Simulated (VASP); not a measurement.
# MnH2O2 (Pyrochroite) (P-3m1) in VASP: further runs, part 2 of 2

VASP 6.6.1.

### 4 Single point, PBEsol, collinear spin, ferromagnetic start

INCAR reads:

```
SYSTEM = MnH2O2
ALGO = Normal
EDIFF = 1E-6
ENCUT = 520
GGA = PS
ISIF = 2
ISMEAR = -1
ISPIN = 2
LASPH = .True.
LCHARG = .False.
LMAXMIX = 4
LORBIT = 11
LREAL = .False.
LWAVE = .False.
MAGMOM = 4 0 0 0 0
NBANDS = 26
NELM = 150
PREC = Accurate
SIGMA = 0.1
```

KPOINTS reads:

```
k-points
0
Gamma
  7 7 5
  0 0 0
```

POSCAR reads:

```
MnH2O2
1.0
    3.2500000000      0.0000000000      0.0000000000
   -1.6250000000      2.8145830000      0.0000000000
    0.0000000000      0.0000000000      4.4800000000
Mn H O
1 2 2
Direct
    0.0000000000      0.0000000000      0.0000000000
    0.3333333333      0.6666666667      0.4460000000
    0.6666666667      0.3333333333      0.5540000000
    0.3333333333      0.6666666667      0.2260000000
    0.6666666667      0.3333333333      0.7740000000
```

Potentials or basis: VASP PAW PBE potentials, release 64 (Mn_pv, H, O).

Launch:

```
$ cat potpaw_PBE.64/Mn_pv/POTCAR potpaw_PBE.64/H/POTCAR potpaw_PBE.64/O/POTCAR > POTCAR
$ mpirun -np 1 vasp_std > vasp.out
```

OUTCAR:

```text
SYSTEM = MnH2O2
   EDIFF = 1E-6
   ENCUT = 520
   GGA = PS
   ISIF = 2
   ISMEAR = -1
   ISPIN = 2
   LASPH = .True.
   LORBIT = 11
   LREAL = .False.
   NELM = 150
   PREC = Accurate

 ion  position               nearest neighbor table
   1  0.000  0.000  0.000-   4 2.13   5 2.13   5 2.13   4 2.13   5 2.13   4 2.13
   2  0.333  0.667  0.446-   4 0.99
   3  0.667  0.333  0.554-   5 0.99
   4  0.333  0.667  0.226-   2 0.99   1 2.13   1 2.13   1 2.13
   5  0.667  0.333  0.774-   3 0.99   1 2.13   1 2.13   1 2.13

  LATTYP: Found a hexagonal cell.
 ALAT       =     3.2500000000
 C/A-ratio  =     1.3784615385
[... 1578 lines left out ...]
     0.000000000  0.000000000  4.480000000     0.000000000  0.000000000  0.223214286

 POSITION                                       TOTAL-FORCE (eV/Angst)
 -----------------------------------------------------------------------------------
      0.00000      0.00000      0.00000        -0.000000      0.000000      0.000000
     -0.00000      1.87639      1.99808        -0.000000     -0.000000     -0.111436
      1.62500      0.93819      2.48192        -0.000000      0.000000      0.111436
     -0.00000      1.87639      1.01248         0.000000     -0.000000      0.807349
      1.62500      0.93819      3.46752         0.000000      0.000000     -0.807349
 -----------------------------------------------------------------------------------
    total drift:                               -0.000000      0.000000      0.000000

  FREE ENERGIE OF THE ION-ELECTRON SYSTEM (eV)
  ---------------------------------------------------
  free  energy   TOTEN  =       -32.1037315240 eV

  energy  without entropy=      -32.1008547413  energy(sigma->0) =      -32.10229313

 total charge

# of ion       s       p       d       tot
------------------------------------------
    1        0.215   6.209   4.974  11.398
    2        0.598   0.119   0.000   0.717
    3        0.598   0.119   0.000   0.717
    4        1.555   3.552   0.000   5.106
    5        1.555   3.552   0.000   5.106
--------------------------------------------------
tot          4.521  13.551   4.974  23.046

 magnetization (x)

# of ion       s       p       d       tot
------------------------------------------
    1        0.026   0.027   4.415   4.468
    2        0.007   0.003   0.000   0.010
    3        0.007   0.003   0.000   0.010
    4        0.018   0.079   0.000   0.097
    5        0.018   0.079   0.000   0.097
--------------------------------------------------
tot          0.077   0.191   4.415   4.683
```

OSZICAR:

```text
N       E                     dE             d eps       ncg     rms          rms(c)
DAV:   1     0.244560336679E+03    0.24456E+03   -0.14231E+04  3352   0.111E+03
DAV:   2    -0.190538535692E+02   -0.26361E+03   -0.24572E+03  3636   0.335E+02
DAV:   3    -0.354109213273E+02   -0.16357E+02   -0.16143E+02  3760   0.906E+01
DAV:   4    -0.355831250582E+02   -0.17220E+00   -0.17206E+00  3618   0.970E+00
DAV:   5    -0.355848228531E+02   -0.16978E-02   -0.16977E-02  3750   0.965E-01    0.175E+01
DAV:   6    -0.323884372078E+02    0.31964E+01   -0.14500E+01  4094   0.346E+01    0.168E+01
DAV:   7    -0.321423473876E+02    0.24609E+00   -0.16711E+00  3538   0.148E+01    0.103E+01
DAV:   8    -0.321216678035E+02    0.20680E-01   -0.16671E-01  3856   0.324E+00    0.547E+00
DAV:   9    -0.321012548267E+02    0.20413E-01   -0.29752E-02  3654   0.155E+00    0.717E-01
DAV:  10    -0.321032952121E+02   -0.20404E-02   -0.11360E-02  3546   0.958E-01    0.267E-01
DAV:  11    -0.321036013507E+02   -0.30614E-03   -0.65729E-04  3616   0.222E-01    0.746E-02
DAV:  12    -0.321037047643E+02   -0.10341E-03   -0.79110E-05  3576   0.764E-02    0.444E-02
DAV:  13    -0.321037306619E+02   -0.25898E-04   -0.25826E-05  3532   0.357E-02    0.150E-02
DAV:  14    -0.321037315240E+02   -0.86213E-06   -0.19329E-06  3484   0.971E-03
   1 F= -.32103732E+02 E0= -.32102293E+02  d E =-.287678E-02  mag=     4.9991
```

Run time: 38 s. Hardware: 1 thread of Intel Xeon Platinum 8375C at 2.90GHz (Ice Lake), shared host; peak memory 0.2 GiB.

Results:

- Free energy: -32.1037 eV
- Pressure: 6.5 GPa
- Largest force: 0.807 eV/Å
- Net moment: 5.00 μB per cell
- Site moments: Mn +4.47; H +0.01; O +0.10 μB
- Valence electrons inside the program's atomic spheres: Mn 11.40; H 0.72; O 5.11

Forces on the atoms (eV/Å):
```
Mn   0.000  0.000  0.000
H    0.000  0.000 -0.111
H    0.000  0.000  0.111
O    0.000  0.000  0.807
O    0.000  0.000 -0.807
```

Stress tensor (GPa, compression positive):
```
7.27 0.00 0.00
0.00 7.27 0.00
0.00 0.00 5.07
```

Levels at points of the mesh, in eV from the Fermi level:
Spin up:
| k point | band 14 | band 15 | band 16 | band 17 | band 18 | band 19 |
| --- | --- | --- | --- | --- | --- | --- |
| (0.00, 0.00, 0.00) | -2.75 | -0.48 | -0.48 | -0.17 | 3.39 | 8.69 |
Spin down:
| k point | band 7 | band 8 | band 9 | band 10 | band 11 | band 12 | band 13 | band 14 | band 15 | band 16 |
| --- | --- | --- | --- | --- | --- | --- | --- | --- | --- | --- |
| (0.00, 0.00, 0.00) | -7.02 | -5.66 | -5.66 | -4.05 | -4.05 | 0.33 | 1.35 | 1.35 | 1.58 | 3.06 |

Caveat: the PAW data sets were made with another functional, which shifts forces and pressure a little; a cell with one magnetic atom can't hold antiferromagnetic order, which such compounds often take.

### 5 The runs side by side

| k mesh | pressure (GPa) | moment (μB) | largest force (eV/Å) |
| --- | --- | --- | --- |
| 5 × 5 × 3 | 6.6 | 5.00 | 0.79 |
| 6 × 6 × 4 | 6.5 | 5.00 | 0.80 |
| 7 × 7 × 5 | 6.5 | 5.00 | 0.81 |

Alike in all rows: task single point; level PBEsol; potentials or basis VASP PAW PBE potentials, release 64 (Mn_pv, H, O); spin collinear, ferromagnetic start; cell as given; cutoff (eV) 520; smearing fermi-dirac 0.1 eV.

Caveats: some runs use coarse meshes; the PAW data sets were made with another functional, which shifts forces and pressure a little; a cell with one magnetic atom can't hold antiferromagnetic order, which such compounds often take.

Absolute energies hang on the potentials; compare differences alone.
